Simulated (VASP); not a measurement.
# CaAs2Pd2 with rev-vdW-DF2: from relaxation to properties, part 2 of 2

How well does rev-vdW-DF2 reproduce what experiment finds for CaAs2Pd2? The cell is relaxed first, and properties follow on it. The start is a computed cell from the Materials Project.

VASP 6.6.1; rev-vdW-DF2; plane waves and PAW (Ca_sv, As, Pd).

So far. Step 4 (Band structure (rev-vdW-DF2)): There is no gap at this level. Step 5 (Density of states (rev-vdW-DF2)): The finer mesh and the other smearing move the Fermi level by +0.05 eV from the 7×7×7 run, a small shift, which tests the Fermi level alone. Of the states within 0.3 eV of the Fermi level, the largest shares in the PAW spheres are Pd d 39 %, As p 17 % and Pd p 6 %. The rest lies in smaller channels or between the spheres.

## Step 6: Vibrations at Γ (rev-vdW-DF2)

Zone-centre modes test whether the atoms sit at a minimum within this cell. IBRION = 6 takes the force constants from differences of forces between displaced cells, so the forces must be tight.

INCAR reads:

```
SYSTEM = CaAs2Pd2
PREC = Accurate
ENCUT = 400
EDIFF = 1E-08
NELM = 100
ISMEAR = 1
SIGMA = 0.2
LREAL = .FALSE.
ALGO = Normal
GGA = MK
AGGAC = 0
LUSE_VDW = .TRUE.
PARAM1 = 0.1234
PARAM2 = 0.711357
ZAB_VDW = -1.8867
LASPH = .TRUE.
NBANDS = 26
LORBIT = 11
LWAVE = .FALSE.
LCHARG = .FALSE.
KPAR = 4
IBRION = 6
NFREE = 2
POTIM = 0.015
ISIF = 2
NSW = 1
```

POSCAR reads:

```
CaAs2Pd2
1.0
   -2.1586138166      2.1586138166      5.1143084245
    2.1586138166     -2.1586138166      5.1143084245
    2.1586138166      2.1586138166     -5.1143084245
Ca As Pd
1 2 2
Direct
    0.0000000000      0.0000000000      0.0000000000
    0.3790456275      0.3790456275      0.0000000000
    0.6209543725      0.6209543725      0.0000000000
    0.7500000000      0.2500000000      0.5000000000
    0.2500000000      0.7500000000      0.5000000000
```

KPOINTS reads:

```
Automatic mesh
0
Gamma
10 10 10
0 0 0
```

Potentials, in the order of the species: Ca_sv, As and Pd (PBE family, release 64).

On the command line:

```console
mpirun -np 4 vasp_std
```

It took 33 min on 4 MPI ranks of AMD EPYC 7R43, shared host; peak memory 3.8 GiB; 2.2 h of CPU time.

The last energy, forces, stress and levels in OUTCAR belong to the last displaced cell, not to the cell of POSCAR.

Numbers from this step:

| Quantity | Value |
| --- | --- |
| bands | 26 |
| irreducible k-points | 102 |
| pressure of the cell | 0.03544 GPa |
| largest force of the cell | 0.007162 eV/Å |

The modes at Γ (shares of kinetic energy by element, %):

```
mode  frequency (cm⁻¹)  symmetry  Ca %  As %  Pd %
   1              -0.1  acoustic    10    37    53
   2              -0.1  acoustic    10    37    53
   3               0.0  acoustic    10    37    53
   4              35.4        Eg     0    35    65
   5              35.4        Eg     0    35    65
   6              75.2        Bg     0     0   100
   7             131.6        Eu    79     1    20
   8             131.6        Eu    79     1    20
   9             145.1       A2u    75    25     0
  10             155.3       A2u    15    38    47
  11             181.8        Eu    11    62    27
  12             181.8        Eu    11    62    27
  13             192.7        Eg     0    65    35
  14             192.7        Eg     0    65    35
  15             240.2       A1g     0   100     0
```

Displacements in mode 4 (35.4 cm⁻¹), the largest set to 1:
```
Ca1  0.00  0.00  0.00
As2 -0.17 -0.88  0.00
As3  0.17  0.88  0.00
Pd4  0.19 -1.00  0.00
Pd5 -0.19  1.00  0.00
```

Displacements in mode 15 (240.2 cm⁻¹), the largest set to 1:
```
Ca1  0.00  0.00  0.00
As2  0.00  0.00  1.00
As3  0.00  0.00 -1.00
Pd4  0.00  0.00  0.00
Pd5  0.00  0.00  0.00
```

The three acoustic modes lie within 0.1 cm⁻¹ of zero, and all others are real. By the characters of their eigenvectors the optical modes sort into (cm⁻¹) Raman active: Eg 35, Bg 75, Eg 193, A1g 240; infrared active: Eu 132, A2u 145, A2u 155, Eu 182. B labels carry no number here, since it depends on the setting of the axes. With a centre of inversion no mode is active in both.

## Step 7: Volume scan with rev-vdW-DF2

An equation of state needs energies on both sides of the minimum, all on one mesh and cutoff.

INCAR: that of step 6 with these lines changed.

```diff
@@ -3,3 +3,3 @@
 ENCUT = 400
-EDIFF = 1E-08
+EDIFF = 1E-06
 NELM = 100
@@ -21,6 +21,2 @@
 KPAR = 4
-IBRION = 6
-NFREE = 2
-POTIM = 0.015
 ISIF = 2
-NSW = 1
```

POSCAR: that of step 6 with these lines changed.

```diff
@@ -2,5 +2,5 @@
 1.0
-   -2.1586138166      2.1586138166      5.1143084245
-    2.1586138166     -2.1586138166      5.1143084245
-    2.1586138166      2.1586138166     -5.1143084245
+   -2.1145481088      2.1145481088      5.0099054883
+    2.1145481088     -2.1145481088      5.0099054883
+    2.1145481088      2.1145481088     -5.0099054883
 Ca As Pd
```

KPOINTS reads:

```
Automatic mesh
0
Gamma
7 7 7
0 0 0
```

On the command line:

```console
mpirun -np 4 vasp_std
```

It took 93 s on 4 MPI ranks; peak memory 2.4 GiB; 6.1 min of CPU time.

The scan keeps the cell's shape and the fractional positions fixed.

Numbers from this step:

```yaml
irreducible_k_points: 40
free_energy_toten: -15.45 eV
energy_at_zero_smearing: -15.45 eV
fermi_energy: 7.502 eV
pressure: 7.191 GPa
```

Force by atom:

```
atom  x (eV/Å)  y (eV/Å)  z (eV/Å)   size
 Ca1     0.000     0.000     0.000  0.000
 As2     0.000     0.000     0.368  0.368
 As3     0.000     0.000    -0.368  0.368
 Pd4     0.000     0.000     0.000  0.000
 Pd5     0.000     0.000     0.000  0.000
```

The pressure here is 7.19 GPa.

## Step 8: Volume scan with rev-vdW-DF2 (run 2)

INCAR is that of step 7.

POSCAR: that of step 7 with these lines changed.

```diff
@@ -2,5 +2,5 @@
 1.0
-   -2.1145481088      2.1145481088      5.0099054883
-    2.1145481088     -2.1145481088      5.0099054883
-    2.1145481088      2.1145481088     -5.0099054883
+   -2.1294397833      2.1294397833      5.0451876753
+    2.1294397833     -2.1294397833      5.0451876753
+    2.1294397833      2.1294397833     -5.0451876753
 Ca As Pd
```

KPOINTS is that of step 7.

On the command line:

```console
mpirun -np 4 vasp_std
```

The job ended after 97 s (4 MPI ranks; peak memory 2.4 GiB).

This step gave:

```
free energy (TOTEN)     : -15.52 eV
energy at zero smearing : -15.52 eV
Fermi energy            : 7.251 eV
pressure                : 4.527 GPa
```

Force by atom:

```
atom  x (eV/Å)  y (eV/Å)  z (eV/Å)   size
 Ca1     0.000     0.000     0.000  0.000
 As2     0.000     0.000     0.232  0.232
 As3     0.000     0.000    -0.232  0.232
 Pd4     0.000     0.000     0.000  0.000
 Pd5     0.000     0.000     0.000  0.000
```

The pressure falls from 7.19 to 4.53 GPa.

The run ends at a pressure of 4.53 GPa, with forces up to 0.23 eV/Å.

## Step 9: Volume scan with rev-vdW-DF2 (run 3)

INCAR is that of step 8.

POSCAR: that of step 8 with these lines changed.

```diff
@@ -2,5 +2,5 @@
 1.0
-   -2.1294397833      2.1294397833      5.0451876753
-    2.1294397833     -2.1294397833      5.0451876753
-    2.1294397833      2.1294397833     -5.0451876753
+   -2.1441260390      2.1441260390      5.0799831726
+    2.1441260390     -2.1441260390      5.0799831726
+    2.1441260390      2.1441260390     -5.0799831726
 Ca As Pd
```

KPOINTS is that of step 8.

On the command line:

```console
mpirun -np 4 vasp_std
```

Elapsed: 1.7 min, on 4 MPI ranks; peak memory 2.4 GiB.

The pressure falls from 4.53 to 2.15 GPa.

The run ends at a pressure of 2.15 GPa, with forces up to 0.11 eV/Å.

## Step 10: Volume scan with rev-vdW-DF2 (run 4)

INCAR is that of step 9.

POSCAR: that of step 9 with these lines changed.

```diff
@@ -2,5 +2,5 @@
 1.0
-   -2.1441260390      2.1441260390      5.0799831726
-    2.1441260390     -2.1441260390      5.0799831726
-    2.1441260390      2.1441260390     -5.0799831726
+   -2.1586138166      2.1586138166      5.1143084245
+    2.1586138166     -2.1586138166      5.1143084245
+    2.1586138166      2.1586138166     -5.1143084245
 Ca As Pd
```

KPOINTS is that of step 9.

On the command line:

```console
mpirun -np 4 vasp_std
```

Elapsed: 1.7 min, on 4 MPI ranks; peak memory 2.4 GiB; 6.6 min of CPU time.

The pressure falls from 2.15 to 0.02 GPa.

The run ends at a pressure of 0.02 GPa, with forces up to 0.0053 eV/Å.

## Step 11: Volume scan with rev-vdW-DF2 (run 5)

INCAR is that of step 10.

POSCAR: that of step 10 with these lines changed.

```diff
@@ -2,5 +2,5 @@
 1.0
-   -2.1586138166      2.1586138166      5.1143084245
-    2.1586138166     -2.1586138166      5.1143084245
-    2.1586138166      2.1586138166     -5.1143084245
+   -2.1729096890      2.1729096890      5.1481790038
+    2.1729096890     -2.1729096890      5.1481790038
+    2.1729096890      2.1729096890     -5.1481790038
 Ca As Pd
```

KPOINTS is that of step 10.

On the command line:

```console
mpirun -np 4 vasp_std
```

It took 1.9 min on 4 MPI ranks; peak memory 2.4 GiB.

The pressure falls from 0.02 to -1.89 GPa.

The run ends at a pressure of -1.89 GPa, with forces up to 0.089 eV/Å.

## Step 12: Volume scan with rev-vdW-DF2 (run 6)

INCAR is that of step 11.

POSCAR: that of step 11 with these lines changed.

```diff
@@ -2,5 +2,5 @@
 1.0
-   -2.1729096890      2.1729096890      5.1481790038
-    2.1729096890     -2.1729096890      5.1481790038
-    2.1729096890      2.1729096890     -5.1481790038
+   -2.1870198875      2.1870198875      5.1816096743
+    2.1870198875     -2.1870198875      5.1816096743
+    2.1870198875      2.1870198875     -5.1816096743
 Ca As Pd
```

KPOINTS is that of step 11.

On the command line:

```console
mpirun -np 4 vasp_std
```

Run time: 1.9 min. Hardware: 4 MPI ranks; peak memory 2.4 GiB; 7.3 min of CPU time.

The pressure falls from -1.89 to -3.59 GPa.

The run ends at a pressure of -3.59 GPa, with forces up to 0.17 eV/Å.

## Step 13: Volume scan with rev-vdW-DF2 (run 7)

A prediction first. A parabola through the 6 pressures of evenly scaled cells so far, P = 0.01 -101.0 t +240 t² GPa with t = ln(V/V₁) and V₁ the volume at scale 1, gives -5.06 GPa at t = +0.0583.

INCAR is that of step 12.

POSCAR: that of step 12 with these lines changed.

```diff
@@ -2,5 +2,5 @@
 1.0
-   -2.1870198875      2.1870198875      5.1816096743
-    2.1870198875     -2.1870198875      5.1816096743
-    2.1870198875      2.1870198875     -5.1816096743
+   -2.2009503261      2.2009503261      5.2146144474
+    2.2009503261     -2.2009503261      5.2146144474
+    2.2009503261      2.2009503261     -5.2146144474
 Ca As Pd
```

KPOINTS is that of step 12.

On the command line:

```console
mpirun -np 4 vasp_std
```

Wall time 1.8 min (4 MPI ranks); peak memory 2.4 GiB.

The pressure falls from -3.59 to -5.09 GPa. The parabola predicted -5.06 GPa, +0.03 GPa off.

## Step 14: The series together

Times are for 4 MPI ranks of AMD EPYC 7R43, shared host. The runs compared:

```
no.  volume scale  energy above the lowest point (meV/atom)  pressure (GPa)     time  memory (GiB)
  1          0.94                                     25.63           7.191     93 s           2.4
  2          0.96                                     11.31           4.527     97 s           2.4
  3          0.98                                      2.96           2.149  1.7 min           2.4
  4             1                                         0         0.01701  1.7 min           2.4
  5          1.02                                      1.87          -1.888  1.9 min           2.4
  6          1.04                                      8.07          -3.587  1.9 min           2.4
  7          1.06                                     18.11          -5.092  1.8 min           2.4
```

## Step 15: Fit for rev-vdW-DF2

This step: Birch-Murnaghan fit, rev-vdW-DF2; plane waves and PAW (VASP 6.6.1).

No new run; the numbers come from the runs before.

Numbers from this step:

```
pressure derivative of the bulk modulus : 4.488
r.m.s. error of the fit                 : 7.84e-6 eV/atom
minimum inside the sampled range        : yes
bulk modulus                            : 100.3 GPa
equilibrium volume of the fit           : 19.10 Å³/atom
```

Energy above the fitted minimum against volume:

```
volume (Å³/atom)  energy above the fitted minimum (eV/atom)
          17.921                                     0.0256
          18.302                                     0.0113
          18.683                                    0.00297
          19.065                                     1.3e-5
          19.446                                    0.00189
          19.827                                    0.00808
          20.208                                     0.0181
```

The fitted volume lies +0.19 % from the relaxed one. At a finite cutoff and mesh the minimum of the energy and the zero of the stress don't quite coincide, and the relaxation stops at a threshold. The atoms bear forces along the scan, since they were held; freeing them would lower the modulus.

## Step 16: Outcome

| Property | Result |
| --- | --- |
| relaxed volume | 19.06 Å³/atom |
| relaxed conventional cell a, b, c | 4.317, 4.317, 10.229 Å |
| space group after relaxing, within 0.02 Å | I4/mmm (No. 139) |
| band gap | none, a metal |
| DOS at the Fermi level | 1.97 states/eV/cell |
| highest zone-centre mode | 240 cm⁻¹ |
| bulk modulus from the fit | 100 GPa |
| volume from the fit | 19.1 Å³/atom |

What this shows: With rev-vdW-DF2, CaAs2Pd2 relaxes to 19.06 Å³/atom in space group I4/mmm (held by the symmetry of the run), comes out as a metal and has a bulk modulus of 100 GPa at fixed shape and positions, an upper bound. Band structure (rev-vdW-DF2): Of the bands kept, 2 cross the Fermi level on this path. Vibrations at Γ (rev-vdW-DF2): The highest mode in this list at Γ, 240.2 cm⁻¹, is mostly motion of As (100 % of the kinetic energy). Spin-orbit coupling is left out; it would split some degenerate bands. Modes at Γ alone can't show that the crystal is stable at other wave vectors. No search among competing phases was made, and a listed structure need not be the one stable at ambient conditions. All values are for a static lattice at zero temperature.

Computed beside measured:

| quantity | measured | rev-vdW-DF2 |
| --- | --- | --- |
| lattice constant a (Å) | 4.2824 | 4.317 (+0.8 %) |
| lattice constant c (Å) | 10.088 | 10.229 (+1.4 %) |

Measured values from arxiv:1304.7148 (2013).

How well it matches: The lattice constant a is off by +0.8 %: fair agreement. The lattice constant c is off by +1.4 %: fair agreement. The grades are ours: good and fair within 0.7 and 1.5 % for the lattice constant a and 0.8 and 2 % for the lattice constant c. For lattice constants the calculation has a static lattice, without zero-point motion or thermal expansion. As a rule both would widen the computed cell, so the excess over experiment is if anything larger than shown.

[Lines on the potential files, build, host, timing and source positions are cut from VASP's logs without a mark.]

[Logs are printed without paths, hosts, clocks, repeated set-up lines and the standing remarks that a program may print on its own settings, such as how far it seeks lower states.]

[Hosts, paths, dates, database ids (printed as entryN), source tags and the programs' standing remarks are cut or masked in the printed files.]

[A measured line is paired with the nearest computed mode of its activity, which favours agreement.]

[In band tables of VASP the shares of atoms and orbitals are scaled to a sum of 1 inside the atoms' spheres.]
